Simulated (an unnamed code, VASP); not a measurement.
# HoBi: VASP beside the unnamed code, part 2 of 2

Wanted: the spread between two codes on one cell, functional and k mesh.

VASP 6.6.1 and the unnamed code.

So far. Step 2 (unnamed code: single point, PBE, DFT+U): The run ends at a pressure of 2.47 GPa.

In doubt: a part-filled 4f shell, where there is one, can sit in one of many states, so energies may not be the lowest and differences between runs may mislead; derivatives with an open 4f shell can jump between states, which bears on forces and vibrations.

### Step 3. VASP: single point, PBE, DFT+U

Level of this step: PBE, DFT+U (Ho f 6 eV), spin-polarised from a ferromagnetic start (one magnetic atom a cell); plane waves and PAW (Ho, Bi_d) (VASP).

The same cell, functional, mesh and smearing now go to VASP, with its own data sets and cutoff.

Lines of VASP's logs that name or quote its potential files are left out.

Input file INCAR:

```
SYSTEM = HoBi
PREC = Accurate
ENCUT = 420
EDIFF = 1E-06
NELM = 150
ISMEAR = -1
SIGMA = 0.15
LREAL = .FALSE.
ALGO = Normal
GGA = PE
NBANDS = 25
ISPIN = 2
MAGMOM = 4 0
LDAU = .TRUE.
LDAUTYPE = 2
LDAUL = 3 -1
LDAUU = 6 0
LDAUJ = 0 0
LDAUPRINT = 1
LASPH = .TRUE.
LMAXMIX = 6
AMIX = 0.2
BMIX = 1E-04
AMIX_MAG = 0.8
BMIX_MAG = 1E-04
LORBIT = 11
LWAVE = .FALSE.
LCHARG = .TRUE.
KPAR = 4
```

Input file POSCAR:

```
HoBi
1.0
    0.0000000000      3.1140000000      3.1140000000
    3.1140000000      0.0000000000      3.1140000000
    3.1140000000      3.1140000000      0.0000000000
Ho Bi
1 1
Direct
    0.0000000000      0.0000000000      0.0000000000
    0.5000000000      0.5000000000      0.5000000000
```

Input file KPOINTS:

```
Automatic mesh
0
Gamma
10 10 10
0 0 0
```

Potentials, in the order of the species: Ho and Bi_d (PBE family, release 64).

Run with:

```sh
$ mpirun -np 4 vasp_std
```

Numbers of over 12 decimals in the logs are rounded to 6 here.

Log:

```text
[banner, memory and clock lines left out]
running    4 mpi-ranks, on    1 nodes
 distrk:  each k-point on    1 cores,    4 groups
 distr:  one band on    1 cores,    1 groups

 POSCAR found type information on POSCAR HoBi
 POSCAR found :  2 types and       2 ions
 LDA part: xc-table for (Slater+PW92), standard interpolation
 POSCAR, INCAR and KPOINTS ok, starting setup
 FFT: planning ... GRIDC
 FFT: planning ... GRID_SOFT
 FFT: planning ... GRID
 WAVECAR not read
 entering main loop
       N       E                     dE             d eps       ncg     rms          rms(c)
DAV:   1     0.259009288293E+03    0.25901E+03   -0.14073E+04  6390   0.606E+03
DAV:   2     0.331792809199E+02   -0.22583E+03   -0.21634E+03  6065   0.600E+02
DAV:   3    -0.163027552137E+01   -0.34810E+02   -0.33504E+02  6307   0.156E+02
DAV:   4    -0.498592092574E+01   -0.33556E+01   -0.33272E+01  8509   0.428E+01
DAV:   5    -0.535303096948E+01   -0.36711E+00   -0.36502E+00  8511   0.139E+01    0.290E+01
DAV:   6    -0.635253993538E+01   -0.99951E+00   -0.15240E+00  7813   0.407E+01    0.223E+01
DAV:   7    -0.655910651685E+01   -0.20657E+00   -0.73483E-01  7385   0.185E+01    0.200E+01
DAV:   8    -0.827749439201E+01   -0.17184E+01   -0.48880E+00  7677   0.374E+01    0.134E+01
DAV:   9    -0.955572496644E+01   -0.12782E+01   -0.61683E-01  8817   0.255E+01    0.201E+01
DAV:  10    -0.945829133775E+01    0.97434E-01   -0.18683E-01  7560   0.895E+00    0.201E+01
DAV:  11    -0.944878397763E+01    0.95074E-02   -0.33630E-02  8696   0.243E+00    0.154E+01
DAV:  12    -0.100489131913E+02   -0.60013E+00   -0.53462E-01  6842   0.256E+01    0.102E+01
DAV:  13    -0.103121758736E+02   -0.26326E+00   -0.97602E-02  7200   0.554E+00    0.818E+00
DAV:  14    -0.105150983675E+02   -0.20292E+00   -0.15978E-02  7228   0.279E+00    0.559E+00
[...]
DAV:  30    -0.105976077462E+02   -0.17121E-03   -0.16101E-03  9009   0.636E-01    0.195E-01
DAV:  31    -0.105976786667E+02   -0.70920E-04   -0.23856E-04  8781   0.125E-01    0.163E-01
DAV:  32    -0.105975990711E+02    0.79596E-04   -0.25111E-05  8664   0.686E-02    0.137E-01
DAV:  33    -0.105976536400E+02   -0.54569E-04   -0.67250E-06  5468   0.486E-02    0.151E-01
DAV:  34    -0.105976732603E+02   -0.19620E-04   -0.14689E-04  6346   0.307E-01    0.939E-02
DAV:  35    -0.105976890339E+02   -0.15774E-04   -0.80036E-05  8627   0.138E-01    0.295E-02
DAV:  36    -0.105976970120E+02   -0.79781E-05   -0.57193E-05  7075   0.189E-01    0.914E-02
DAV:  37    -0.105976974317E+02   -0.41969E-06   -0.89559E-06  7941   0.297E-02
   1 F= -.10597697E+02 E0= -.10533356E+02  d E =-.128684E+00  mag=     3.7942
```

OUTCAR, selected parts (step 3):

```text
ion  position               nearest neighbor table
   1  0.000  0.000  0.000-   2 3.11   2 3.11   2 3.11   2 3.11   2 3.11   2 3.11
   2  0.500  0.500  0.500-   1 3.11   1 3.11   1 3.11   1 3.11   1 3.11   1 3.11

  LATTYP: Found a face centered cubic cell.
 ALAT       =     6.2280000000

 Subroutine GETGRP returns: Found 48 space group operations
 (whereof 48 operations were pure point group operations)

The static configuration has the point symmetry O_h .

 Found     47 irreducible k-points:

   k-points           NKPTS =     47   k-points in BZ     NKDIM =     47   number of bands    NBANDS=     25

   dimension x,y,z NGX =    30 NGY =   30 NGZ =   30
   dimension x,y,z NGXF=    60 NGYF=   60 NGZF=   60

   ENCUT  =  420.0 eV  30.87 Ry    5.56 a.u.   7.36  7.36  7.36*2*pi/ulx,y,z

   NELECT =      36.0000    total number of electrons

 k-points in reciprocal lattice and weights: Automatic mesh
   0.00000000  0.00000000  0.00000000       0.001
   0.10000000  0.00000000  0.00000000       0.008
   0.20000000  0.00000000  0.00000000       0.008
   0.30000000  0.00000000  0.00000000       0.008
   0.40000000  0.00000000  0.00000000       0.008
   0.50000000  0.00000000  0.00000000       0.004
   0.10000000  0.10000000  0.00000000       0.006
   0.20000000  0.10000000  0.00000000       0.024
   0.30000000  0.10000000  0.00000000       0.024
[...]
-0.30000000  0.40000000  0.20000000       0.024
  -0.30000000  0.50000000  0.20000000       0.012

atom =   1  type =  1  l = 3

 onsite density matrix

spin component  1

  0.9926 -0.0000 -0.0006  0.0000 -0.0000  0.0000 -0.0000
 -0.0000  0.9932  0.0000 -0.0000 -0.0000 -0.0000  0.0000
 -0.0006  0.0000  0.9929 -0.0000 -0.0000  0.0000 -0.0000
  0.0000 -0.0000 -0.0000  0.9921  0.0000 -0.0000 -0.0000
 -0.0000 -0.0000 -0.0000  0.0000  0.9929  0.0000  0.0006
  0.0000 -0.0000  0.0000 -0.0000  0.0000  0.9933  0.0000
 -0.0000  0.0000 -0.0000 -0.0000  0.0006  0.0000  0.9926

spin component  2

  0.6184 -0.0000  0.4772 -0.0000  0.0000  0.0000  0.0000
 -0.0000  0.2335 -0.0000  0.0000 -0.0000  0.0000 -0.0000
  0.4772 -0.0000  0.3720 -0.0000 -0.0000  0.0000  0.0000
 -0.0000  0.0000 -0.0000  0.9881  0.0000 -0.0000 -0.0000
  0.0000 -0.0000 -0.0000  0.0000  0.3720  0.0000 -0.4772
  0.0000  0.0000  0.0000 -0.0000  0.0000  0.0024 -0.0000
  0.0000 -0.0000  0.0000 -0.0000 -0.4772 -0.0000  0.6184

 occupancies and eigenvectors

  o =  0.0024  v =  0.0000  0.0000  0.0000  0.0000  0.0000  0.0000  0.0000  0.6124  0.0000 -0.7906  0.0000 -0.0001  0.0000 -0.0000      0.0000  0.0000  0.0000  0.0000  0.0000  0.0000  0.0000  0.0000  0.0000  0.0000  0.0000  0.0000  0.0000  0.0000
  o =  0.0024  v =  0.0000  0.0000  0.0000  0.0000  0.0000  0.0000  0.0000  0.0000  0.0000 -0.0001  0.0000  0.7906 -0.0006  0.6124      0.0000  0.0000  0.0000  0.0000  0.0000  0.0000  0.0000  0.0000  0.0000  0.0000  0.0000  0.0000  0.0000  0.0000
  o =  0.0024  v =  0.0000  0.0000  0.0000  0.0000  0.0000  0.0000  0.0000  0.0000  0.0000 -0.0000 -0.0000 -0.0004 -1.0000 -0.0003      0.0000  0.0000  0.0000  0.0000  0.0000  0.0000  0.0000  0.0000  0.0000  0.0000  0.0000  0.0000  0.0000  0.0000
[...]
o =  0.9881  v =  0.0000  0.0000  0.0000  0.0000  0.0000  0.0000  0.0000  0.7906  0.0000  0.6124 -0.0000 -0.0000  0.0000  0.0000      0.0000  0.0000  0.0000  0.0000  0.0000  0.0000  0.0000  0.0000  0.0000  0.0000  0.0000  0.0000  0.0000  0.0000
  o =  0.9881  v =  0.0000  0.0000  0.0000  0.0000  0.0000  0.0000  0.0000  0.0000  0.0000 -0.0000 -0.0019 -0.6124 -0.0000  0.7906      0.0000  0.0000  0.0000  0.0000  0.0000  0.0000  0.0000  0.0000  0.0000  0.0000  0.0000  0.0000  0.0000  0.0000
  o =  0.9921  v =  0.0000 -0.0000 -0.0000 -1.0000  0.0019 -0.0000 -0.0024  0.0000  0.0000  0.0000  0.0000  0.0000  0.0000  0.0000      0.0000  0.0000  0.0000  0.0000  0.0000  0.0000  0.0000  0.0000  0.0000  0.0000  0.0000  0.0000  0.0000  0.0000
  o =  0.9921  v = -0.7906 -0.0000 -0.6124  0.0000 -0.0000  0.0000 -0.0000  0.0000  0.0000  0.0000  0.0000  0.0000  0.0000  0.0000      0.0000  0.0000  0.0000  0.0000  0.0000  0.0000  0.0000  0.0000  0.0000  0.0000  0.0000  0.0000  0.0000  0.0000
  o =  0.9921  v =  0.0000  0.0000  0.0000  0.0030  0.6124  0.0000 -0.7906  0.0000  0.0000  0.0000  0.0000  0.0000  0.0000  0.0000      0.0000  0.0000  0.0000  0.0000  0.0000  0.0000  0.0000  0.0000  0.0000  0.0000  0.0000  0.0000  0.0000  0.0000
  o =  0.9932  v =  0.0000  1.0000 -0.0000 -0.0000  0.0000 -0.0000  0.0000  0.0000  0.0000  0.0000  0.0000  0.0000  0.0000  0.0000      0.0000  0.0000  0.0000  0.0000  0.0000  0.0000  0.0000  0.0000  0.0000  0.0000  0.0000  0.0000  0.0000  0.0000
  o =  0.9933  v =  0.6124 -0.0000 -0.7906  0.0000 -0.0000  0.0000 -0.0000  0.0000  0.0000  0.0000  0.0000  0.0000  0.0000  0.0000      0.0000  0.0000  0.0000  0.0000  0.0000  0.0000  0.0000  0.0000  0.0000  0.0000  0.0000  0.0000  0.0000  0.0000
  o =  0.9933  v =  0.0000  0.0000  0.0000 -0.0000 -0.7905 -0.0119 -0.6123  0.0000  0.0000  0.0000  0.0000  0.0000  0.0000  0.0000      0.0000  0.0000  0.0000  0.0000  0.0000  0.0000  0.0000  0.0000  0.0000  0.0000  0.0000  0.0000  0.0000  0.0000
  o =  0.9933  v =  0.0000  0.0000  0.0000 -0.0000 -0.0094  0.9999 -0.0073  0.0000  0.0000  0.0000  0.0000  0.0000  0.0000  0.0000      0.0000  0.0000  0.0000  0.0000  0.0000  0.0000  0.0000  0.0000  0.0000  0.0000  0.0000  0.0000  0.0000  0.0000

 average (electrostatic) potential at core
       1 -37.4380       2-104.9115

 E-fermi :   4.8824

 spin component 1
 k-point     1 :       0.0000    0.0000    0.0000
  band No.  band energies     occupation
    ...
     13      -2.3018      1.00000
     14      -2.3018      1.00000
     15      -1.2139      1.00000
     16      -1.2139      1.00000
     17      -1.2139      1.00000
     18       6.2505      0.00011
     19       6.2505      0.00011
     20       6.2505      0.00011
     21       6.5031      0.00002
     22       6.5031      0.00002
    ...

 k-point     2 :       0.1000    0.0000    0.0000
  band No.  band energies     occupation
    ...
     13      -2.3029      1.00000
     14      -2.3017      1.00000
     15      -1.2127      1.00000
     16      -1.2105      1.00000
     17      -1.2104      1.00000
     18       4.9059      0.46089
     19       5.5426      0.01211
     20       5.5426      0.01211
     21       6.7301      0.00000
     22       6.7301      0.00000
    ...

 k-point     3 :       0.2000    0.0000    0.0000
  band No.  band energies     occupation
    ...
     16      -1.2015      1.00000
     17      -1.2014      1.00000
     18       3.3625      0.99996
     19       4.7097      0.75970
     20       4.7097      0.75970
     21       6.8516      0.00000
     22       7.0587      0.00000
     23       7.0587      0.00000
     24       9.5336      0.00000
     25       9.5336      0.00000

 k-point     4 :       0.3000    0.0000    0.0000
  band No.  band energies     occupation
    ...
     16      -1.1898      1.00000
     17      -1.1898      1.00000
     18       2.0530      1.00000
     19       4.0676      0.99564
     20       4.0676      0.99564
     21       7.0913      0.00000
     22       7.5298      0.00000
     23       7.5298      0.00000
     24      10.5421      0.00000
     25      10.8478      0.00000

 k-point     5 :       0.4000    0.0000    0.0000
  band No.  band energies     occupation
    ...
     16      -1.1798      1.00000
     17      -1.1666      1.00000
     18       1.1263      1.00000
     19       3.6676      0.99970
     20       3.6676      0.99970
     21       7.5861      0.00000
     22       8.0320      0.00000
     23       8.0320      0.00000
     24       9.4211      0.00000
     25      11.6994      0.00000

 k-point     6 :       0.5000    0.0000    0.0000
  band No.  band energies     occupation
    ...
     16      -1.1757      1.00000
     17      -1.1478      1.00000
     18       0.7756      1.00000
     19       3.5319      0.99988
     20       3.5319      0.99988
     21       8.2795      0.00000
     22       8.2795      0.00000
     23       8.3202      0.00000
     24       8.4222      0.00000
     25      11.6841      0.00000

  Total        1.5108073      1.5108073      1.5108073      0.0000000      0.0000000     -0.0000000
  in kB       40.0805656     40.0805656     40.0805656      0.0000000      0.0000000     -0.0000000
  external PRESSURE =      40.0805656 kB  Pullay stress =       0.0000000 kB

  energy-cutoff  :      420.00
  volume of cell :       60.39
      direct lattice vectors                 reciprocal lattice vectors
     0.000000000  3.114000000  3.114000000    -0.160565189  0.160565189  0.160565189
     3.114000000  0.000000000  3.114000000     0.160565189 -0.160565189  0.160565189
     3.114000000  3.114000000  0.000000000     0.160565189  0.160565189 -0.160565189

 POSITION                                       TOTAL-FORCE (eV/Angst)
 -----------------------------------------------------------------------------------
      0.00000      0.00000      0.00000         0.000000      0.000000     -0.000000
      3.11400      3.11400      3.11400        -0.000000     -0.000000      0.000000
 -----------------------------------------------------------------------------------
    total drift:                                0.000000      0.000000      0.000000

  FREE ENERGIE OF THE ION-ELECTRON SYSTEM (eV)
  ---------------------------------------------------
  free  energy   TOTEN  =       -10.5976974317 eV

  energy  without entropy=      -10.4690135865  energy(sigma->0) =      -10.53335551

 total charge
# of ion       s       p       d       f       tot
--------------------------------------------------
    1        2.066   5.737   0.490  10.148  18.440
    2        1.434   1.774   9.882   0.000  13.090
--------------------------------------------------
tot          3.499   7.510  10.372  10.148  31.530

 magnetization (x)
# of ion       s       p       d       f       tot
--------------------------------------------------
    1        0.003  -0.031   0.024   3.742   3.738
    2       -0.002  -0.012   0.000   0.000  -0.014
--------------------------------------------------
tot          0.001  -0.043   0.024   3.742   3.724

[... 6 further parts left out ...]
```

DFT+U on an f shell has many metastable occupations, and no search among them was made.

### Step 4. Comparison

Known differences besides the PAW data sets themselves: U acts on the PAW sphere in VASP and on atomic orbitals in the unnamed code, so only states and trends compare; site moments are counted in spheres of each program's own size. Total energies have different zeros and are not compared.

Both answers:

| quantity | unnamed code | VASP | difference |
| --- | --- | --- | --- |
| pressure (GPa) | 2.47 | 4.01 | -1.53 |
| total moment (μB) | 3.98 | 3.79 | +0.19 |
| moment on Ho1 (μB) | 4.00 | 3.74 | +0.26 |

### Step 5. Summary of results

```
difference in moment on Ho1 (single point, PBE, DFT+U) : 0.26 μB
```

**Reading.** The difference in moment on Ho1 is 0.26 μB (single point, PBE, DFT+U). How closely two codes agree says nothing of how well the functional describes the real material.

[Lines on the potential files, build, host, timing and source positions are cut from VASP's logs without a mark.]

[Logs are printed without paths, hosts, clocks, repeated set-up lines and the standing remarks that a program may print on its own settings, such as how far it seeks lower states.]

[Hosts, paths, dates, database ids (printed as entryN), source tags and the programs' standing remarks are cut or masked in the printed files.]
